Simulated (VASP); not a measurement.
# CrPbO3: the relaxed cell at several levels

How much does the cell of CrPbO3 depend on the functional? The levels: LDA, PBEsol, r2SCAN, r2SCAN + rVV10, BLYP + D3(BJ), optB86b-vdW and optB88-vdW. The start is a computed cell from the Materials Project.

Main program and level: VASP 6.6.1; LDA, DFT+U (Cr d 4 eV), spin-polarised from a ferromagnetic start (one magnetic atom a cell); plane waves and PAW (Cr_pv, Pb_d, O), in the first sound run; inputs show where later runs differ.

## Step 1: The structure

Symmetry: Pm-3m, No. 221, cubic system. The conventional cell has a = 3.917 Å, b = 3.917 Å, c = 3.917 Å, α = 90.00°, β = 90.00°, γ = 90.00°. Cr has 6 O at 1.96 Å nearest. Nearest to Pb lie 12 O at 2.77 Å. Nearest to O lie 2 Cr at 1.96 Å and 4 Pb at 2.77 Å. Farther neighbours and most contacts between anions are not listed.

Coordinates:

```xyz
5
Lattice="3.9171 0.0000 0.0000 0.0000 3.9171 0.0000 0.0000 0.0000 3.9171" Properties=species:S:1:pos:R:3 pbc="T T T"
Cr    0.0000    0.0000    0.0000
Pb    1.9585    1.9585    1.9585
O     0.0000    0.0000    1.9585
O     0.0000    1.9585    0.0000
O     1.9585    0.0000    0.0000
```

## Step 2: Magnetic order: ferromagnetic

The properties of a magnet depend on its order, so a few collinear patterns are compared first on the cell as listed, beginning with all moments parallel. LDA, the lowest rung, knows the local density alone. A Hubbard U penalises fractional filling of the localised shell, which semilocal functionals favour.

The input, INCAR:

```
SYSTEM = CrPbO3
PREC = Accurate
ENCUT = 520
EDIFF = 1E-06
NELM = 100
ISMEAR = -1
SIGMA = 0.05
LREAL = .FALSE.
ALGO = Normal
GGA = CA
NBANDS = 32
ISPIN = 2
MAGMOM = 3 0 0 0 0
LDAU = .TRUE.
LDAUTYPE = 2
LDAUL = 2 -1 -1
LDAUU = 4 0 0
LDAUJ = 0 0 0
LDAUPRINT = 1
LASPH = .TRUE.
LMAXMIX = 4
LORBIT = 11
LWAVE = .FALSE.
LCHARG = .FALSE.
KPAR = 8
ISIF = 2
```

The input, POSCAR:

```
CrPbO3
1.0
    3.9170570000      0.0000000000      0.0000000000
    0.0000000000      3.9170570000      0.0000000000
    0.0000000000      0.0000000000      3.9170570000
Cr Pb O
1 1 3
Direct
    0.0000000000      0.0000000000      0.0000000000
    0.5000000000      0.5000000000      0.5000000000
    0.0000000000      0.0000000000      0.5000000000
    0.0000000000      0.5000000000      0.0000000000
    0.5000000000      0.0000000000      0.0000000000
```

The input, KPOINTS:

```
Automatic mesh
0
Gamma
6 6 6
0 0 0
```

PAW data sets: Cr_pv, Pb_d and O (PBE family, release 64).

Launch:

```bash
mpirun -np 8 vasp_std
```

The log of the run:

```text
[banner, memory and clock lines left out]
running    8 mpi-ranks, on    1 nodes
 distrk:  each k-point on    1 cores,    8 groups
 distr:  one band on    1 cores,    1 groups

 POSCAR found type information on POSCAR CrPbO
 POSCAR found :  3 types and       5 ions
|                                                                             |
|           W    W    AA    RRRRR   N    N  II  N    N   GGGG   !!!           |
|           W    W   A  A   R    R  NN   N  II  NN   N  G    G  !!!           |
|           W    W  A    A  R    R  N N  N  II  N N  N  G       !!!           |
|           W WW W  AAAAAA  RRRRR   N  N N  II  N  N N  G  GGG   !            |
|           WW  WW  A    A  R   R   N   NN  II  N   NN  G    G                |
|           W    W  A    A  R    R  N    N  II  N    N   GGGG   !!!           |
|                                                                             |
|     For optimal performance we recommend to set                             |
|       NCORE = 2 up to number-of-cores-per-socket                            |
|     NCORE specifies how many cores store one orbital (NPAR=cpu/NCORE).      |
|     This setting can greatly improve the performance of VASP for DFT.       |
|     The default, NCORE=1 might be grossly inefficient on modern             |
|     multi-core architectures or massively parallel machines. Do your        |
|     Unfortunately you need to use the default for GW and RPA                |
|     calculations (for HF NCORE is supported but not extensively tested      |
|     yet).                                                                   |
|                                                                             |

|                                                                             |
|               ----> ADVICE to this user running VASP <----                  |
|                                                                             |
|     You enforced a specific xc type in the INCAR file but a different       |
|     [... a line on the potential file left out ...]
|     I HOPE YOU KNOW WHAT YOU ARE DOING!                                     |
|                                                                             |

 LDA part: xc-table for (Slater(with rela. corr.)+CA(PZ))
 , standard interpolation
 POSCAR, INCAR and KPOINTS ok, starting setup
 FFT: planning ... GRIDC
 FFT: planning ... GRID_SOFT
 FFT: planning ... GRID
 WAVECAR not read
 entering main loop
       N       E                     dE             d eps       ncg     rms          rms(c)
DAV:   1     0.532770029006E+03    0.53277E+03   -0.22371E+04  2568   0.163E+03
DAV:   2     0.938150623531E+01   -0.52339E+03   -0.48172E+03  2824   0.469E+02
DAV:   3    -0.438737781263E+02   -0.53255E+02   -0.51854E+02  3072   0.163E+02
DAV:   4    -0.456970987987E+02   -0.18233E+01   -0.18145E+01  3048   0.315E+01
DAV:   5    -0.457638152811E+02   -0.66716E-01   -0.66682E-01  3392   0.617E+00    0.287E+01
DAV:   6    -0.425933120329E+02    0.31705E+01   -0.86553E+01  3072   0.652E+01    0.376E+01
DAV:   7    -0.375607733459E+02    0.50325E+01   -0.72954E+01  2792   0.713E+01    0.127E+01
DAV:   8    -0.365429800001E+02    0.10178E+01   -0.36917E+00  2936   0.136E+01    0.496E+00
DAV:   9    -0.363276396857E+02    0.21534E+00   -0.16188E+00  3176   0.816E+00    0.255E+00
DAV:  10    -0.363593188195E+02   -0.31679E-01   -0.21166E-01  3248   0.279E+00    0.166E+00
DAV:  11    -0.363551503506E+02    0.41685E-02   -0.42168E-02  3440   0.139E+00    0.952E-01
DAV:  12    -0.363579167321E+02   -0.27664E-02   -0.50628E-02  3168   0.150E+00    0.219E-01
DAV:  13    -0.363582946484E+02   -0.37792E-03   -0.21036E-03  3416   0.361E-01    0.142E-01
DAV:  14    -0.363582953576E+02   -0.70916E-06   -0.20351E-04  3192   0.116E-01    0.749E-02
DAV:  15    -0.363583009821E+02   -0.56245E-05   -0.19114E-04  3312   0.988E-02    0.245E-02
DAV:  16    -0.363583047184E+02   -0.37363E-05   -0.14443E-05  3144   0.260E-02    0.124E-02
DAV:  17    -0.363583054880E+02   -0.76963E-06   -0.65987E-06  2208   0.182E-02
   1 F= -.36358305E+02 E0= -.36348217E+02  d E =-.201772E-01  mag=     2.0117
```

Run time: 8 s. Hardware: 8 MPI ranks of AMD EPYC 9R45, shared host; peak memory 1.6 GiB.

The logs omit lines about the potential files and the build; timing stands in the text.

From OUTCAR (step 2):

```text
ion  position               nearest neighbor table
   1  0.000  0.000  0.000-   3 1.96   4 1.96   5 1.96   3 1.96   4 1.96   5 1.96   2 3.39   2 3.39
                             2 3.39   2 3.39   2 3.39   2 3.39   2 3.39   2 3.39
   2  0.500  0.500  0.500-   3 2.77   4 2.77   5 2.77   4 2.77   5 2.77   3 2.77   5 2.77   5 2.77
                             3 2.77   4 2.77   4 2.77   3 2.77   1 3.39   1 3.39   1 3.39   1 3.39
   3  0.000  0.000  0.500-   1 1.96   1 1.96   2 2.77   2 2.77   2 2.77   2 2.77
   4  0.000  0.500  0.000-   1 1.96   1 1.96   2 2.77   2 2.77   2 2.77   2 2.77
   5  0.500  0.000  0.000-   1 1.96   1 1.96   2 2.77   2 2.77   2 2.77   2 2.77

  LATTYP: Found a simple cubic cell.
 ALAT       =     3.9170570000

 Subroutine GETGRP returns: Found 48 space group operations
 (whereof 48 operations were pure point group operations)

The static configuration has the point symmetry O_h .

 Found     20 irreducible k-points:

   k-points           NKPTS =     20   k-points in BZ     NKDIM =     20   number of bands    NBANDS=     32

   dimension x,y,z NGX =    30 NGY =   30 NGZ =   30
   dimension x,y,z NGXF=    60 NGYF=   60 NGZF=   60

   ENCUT  =  520.0 eV  38.22 Ry    6.18 a.u.   7.28  7.28  7.28*2*pi/ulx,y,z

   NELECT =      44.0000    total number of electrons

 k-points in reciprocal lattice and weights: Automatic mesh
   0.00000000  0.00000000  0.00000000       0.005
   0.16666667  0.00000000  0.00000000       0.028
   0.33333333  0.00000000  0.00000000       0.028
   0.50000000  0.00000000  0.00000000       0.014
   0.16666667  0.16666667  0.00000000       0.056
   0.33333333  0.16666667  0.00000000       0.111
   0.50000000  0.16666667  0.00000000       0.056
   0.33333333  0.33333333  0.00000000       0.056
   0.50000000  0.33333333  0.00000000       0.056
[...]
0.50000000  0.50000000  0.33333333       0.028
   0.50000000  0.50000000  0.50000000       0.005

atom =   1  type =  1  l = 2

 onsite density matrix

spin component  1

  0.8412 -0.0000 -0.0000 -0.0000  0.0000
 -0.0000  0.8412  0.0000  0.0000 -0.0000
 -0.0000  0.0000  0.3423  0.0000 -0.0000
 -0.0000  0.0000  0.0000  0.8412 -0.0000
  0.0000 -0.0000 -0.0000 -0.0000  0.3423

spin component  2

  0.0863  0.0000  0.0000  0.0000  0.0000
  0.0000  0.0863 -0.0000  0.0000  0.0000
  0.0000 -0.0000  0.2601 -0.0000  0.0000
  0.0000  0.0000 -0.0000  0.0863  0.0000
  0.0000  0.0000  0.0000  0.0000  0.2601

 occupancies and eigenvectors

  o =  0.0863  v =  0.0000  0.0000  0.0000  0.0000  0.0000 -0.0052  0.9997  0.0000 -0.0242  0.0000      0.0000  0.0000  0.0000  0.0000  0.0000  0.0000  0.0000  0.0000  0.0000  0.0000
  o =  0.0863  v =  0.0000  0.0000  0.0000  0.0000  0.0000  0.0150 -0.0241  0.0000 -0.9996  0.0000      0.0000  0.0000  0.0000  0.0000  0.0000  0.0000  0.0000  0.0000  0.0000  0.0000
  o =  0.0863  v =  0.0000  0.0000  0.0000  0.0000  0.0000  0.9999  0.0056 -0.0000  0.0149 -0.0000      0.0000  0.0000  0.0000  0.0000  0.0000  0.0000  0.0000  0.0000  0.0000  0.0000
  o =  0.2601  v =  0.0000  0.0000  0.0000  0.0000  0.0000 -0.0000  0.0000 -0.9999 -0.0000 -0.0120      0.0000  0.0000  0.0000  0.0000  0.0000  0.0000  0.0000  0.0000  0.0000  0.0000
  o =  0.2601  v =  0.0000  0.0000  0.0000  0.0000  0.0000  0.0000 -0.0000 -0.0120  0.0000  0.9999      0.0000  0.0000  0.0000  0.0000  0.0000  0.0000  0.0000  0.0000  0.0000  0.0000
  o =  0.3423  v =  0.0000 -0.0000 -0.9572 -0.0000 -0.2893  0.0000  0.0000  0.0000  0.0000  0.0000      0.0000  0.0000  0.0000  0.0000  0.0000  0.0000  0.0000  0.0000  0.0000  0.0000
  o =  0.3423  v =  0.0000  0.0000  0.2893 -0.0000 -0.9572  0.0000  0.0000  0.0000  0.0000  0.0000      0.0000  0.0000  0.0000  0.0000  0.0000  0.0000  0.0000  0.0000  0.0000  0.0000
  o =  0.8412  v =  1.0000  0.0000  0.0000  0.0000  0.0000  0.0000  0.0000  0.0000  0.0000  0.0000      0.0000  0.0000  0.0000  0.0000  0.0000  0.0000  0.0000  0.0000  0.0000  0.0000
  o =  0.8412  v =  0.0000  0.0958  0.0000 -0.9954  0.0000  0.0000  0.0000  0.0000  0.0000  0.0000      0.0000  0.0000  0.0000  0.0000  0.0000  0.0000  0.0000  0.0000  0.0000  0.0000
  o =  0.8412  v =  0.0000  0.9954 -0.0000  0.0958  0.0000  0.0000  0.0000  0.0000  0.0000  0.0000      0.0000  0.0000  0.0000  0.0000  0.0000  0.0000  0.0000  0.0000  0.0000  0.0000

 average (electrostatic) potential at core
       1 -70.4570       2 -90.0097       3 -68.0326       4 -68.0326       5 -68.0326

 E-fermi :   5.7728

 spin component 1
 k-point     1 :       0.0000    0.0000    0.0000
  band No.  band energies     occupation
    ...
     20       4.3871      1.00000
     21       4.3871      1.00000
     22       4.7189      1.00000
     23       4.7189      1.00000
     24       4.7189      1.00000
     25       7.1198      0.00000
     26       7.1199      0.00000
     27      10.7902      0.00000
     28      13.4367      0.00000
     29      13.4367      0.00000
    ...

 k-point     2 :       0.1667    0.0000    0.0000
  band No.  band energies     occupation
    ...
     20       4.3720      1.00000
     21       4.6272      1.00000
     22       4.6272      1.00000
     23       4.9836      1.00000
     24       4.9836      1.00000
     25       7.1198      0.00000
     26       7.9379      0.00000
     27      10.7903      0.00000
     28      11.8846      0.00000
     29      13.0956      0.00000
    ...

 k-point     3 :       0.3333    0.0000    0.0000
  band No.  band energies     occupation
    ...
     20       4.7702      1.00000
     21       4.7702      1.00000
     22       5.0849      1.00000
     23       5.5251      0.99300
     24       5.5251      0.99299
     25       7.1198      0.00000
     26       8.8725      0.00000
     27       9.8463      0.00000
     28      10.7903      0.00000
     29      12.4708      0.00000
    ...

 k-point     4 :       0.5000    0.0000    0.0000
  band No.  band energies     occupation
    ...
     19       4.1500      1.00000
     20       4.8367      1.00000
     21       4.8367      1.00000
     22       5.7470      0.62629
     23       5.7470      0.62608
     24       5.9174      0.05259
     25       7.1198      0.00000
     26       8.4953      0.00000
     27       9.4117      0.00000
     28      10.7903      0.00000
    ...

 k-point     5 :       0.1667    0.1667    0.0000
  band No.  band energies     occupation
    ...
     20       4.5572      1.00000
     21       4.6670      1.00000
     22       5.0164      1.00000
     23       5.0338      1.00000
     24       5.2397      0.99998
     25       7.5202      0.00000
     26       8.3672      0.00000
     27      10.7903      0.00000
     28      11.4517      0.00000
     29      12.2455      0.00000
    ...

 k-point     6 :       0.3333    0.1667    0.0000
  band No.  band energies     occupation
    ...
     19       3.8324      1.00000
     20       4.4763      1.00000
     21       5.0112      1.00000
     22       5.1303      1.00000
     23       5.5714      0.98252
     24       5.9304      0.04104
     25       7.6090      0.00000
     26       9.2790      0.00000
     27      10.0295      0.00000
     28      10.7903      0.00000
    ...

  Total       -4.6994980     -4.6994980     -4.6994980      0.0000000      0.0000000      0.0000000
  in kB     -125.2801824   -125.2801824   -125.2801824      0.0000000      0.0000000      0.0000000
  external PRESSURE =    -125.2801824 kB  Pullay stress =       0.0000000 kB

  energy-cutoff  :      520.00
  volume of cell :       60.10
      direct lattice vectors                 reciprocal lattice vectors
     3.917057000  0.000000000  0.000000000     0.255293706  0.000000000  0.000000000
     0.000000000  3.917057000  0.000000000     0.000000000  0.255293706  0.000000000
     0.000000000  0.000000000  3.917057000     0.000000000  0.000000000  0.255293706

 POSITION                                       TOTAL-FORCE (eV/Angst)
 -----------------------------------------------------------------------------------
      0.00000      0.00000      0.00000         0.000000      0.000000      0.000000
      1.95853      1.95853      1.95853         0.000000      0.000000      0.000000
      0.00000      0.00000      1.95853         0.000000      0.000000      0.000000
      0.00000      1.95853      0.00000         0.000000      0.000000      0.000000
      1.95853      0.00000      0.00000         0.000000      0.000000      0.000000
 -----------------------------------------------------------------------------------
    total drift:                                0.000000     -0.000000      0.000000

  FREE ENERGIE OF THE ION-ELECTRON SYSTEM (eV)
  ---------------------------------------------------
  free  energy   TOTEN  =       -36.3583054880 eV

  energy  without entropy=      -36.3381283157  energy(sigma->0) =      -36.34821690

 total charge
# of ion       s       p       d       tot
------------------------------------------
    1        0.299   6.402   3.953  10.654
    2        1.465   0.375   9.863  11.704
    3        1.557   3.387   0.000   4.944
    4        1.557   3.387   0.000   4.944
    5        1.557   3.387   0.000   4.944
--------------------------------------------------
tot          6.436  16.938  13.816  37.190

 magnetization (x)
# of ion       s       p       d       tot
------------------------------------------
    1        0.008   0.013   2.425   2.446
    2       -0.063   0.016  -0.002  -0.049
    3       -0.004  -0.135   0.000  -0.138
    4       -0.004  -0.135   0.000  -0.138
    5       -0.004  -0.135   0.000  -0.138
--------------------------------------------------
tot         -0.066  -0.375   2.423   1.981

[... 6 further parts left out ...]
```

The k-mesh is coarse for a metal. The PAW data sets were made with PBE, though LDA sets exist; this is a small mismatch. At this level the cell is under a tension of 12.5 GPa, so at these settings it is away from equilibrium.

This step gave:

- SCF cycles: 17
- electrons: 44
- bands: 32
- irreducible k-points: 20
- symmetry operations: 48
- free energy (TOTEN): -36.36 eV
- energy at zero smearing: -36.35 eV
- Fermi energy: 5.773 eV
- pressure: -12.53 GPa
- moment of the cell, from the last line of the log: 2.012 μB
- metallic: yes

Spin moment in the PAW sphere by atom:

| atom | spin moment in the PAW sphere (μB) |
| --- | --- |
| Cr1 | 2.45 |
| Pb2 | -0.05 |
| O3 | -0.14 |
| O4 | -0.14 |
| O5 | -0.14 |

The run ends ferromagnetic with a largest moment of 2.45 μB, and the mesh shows no gap.

(Part 1 of 8 ends here.)

[Lines on the potential files, build, host, timing and source positions are cut from VASP's logs without a mark.]

[Logs are printed without paths, hosts, clocks, repeated set-up lines and the standing remarks that a program may print on its own settings, such as how far it seeks lower states.]

[Hosts, paths, dates, database ids (printed as entryN), source tags and the programs' standing remarks are cut or masked in the printed files.]

[A measured line is paired with the nearest computed mode of its activity, which favours agreement.]

[In band tables of VASP the shares of atoms and orbitals are scaled to a sum of 1 inside the atoms' spheres.]
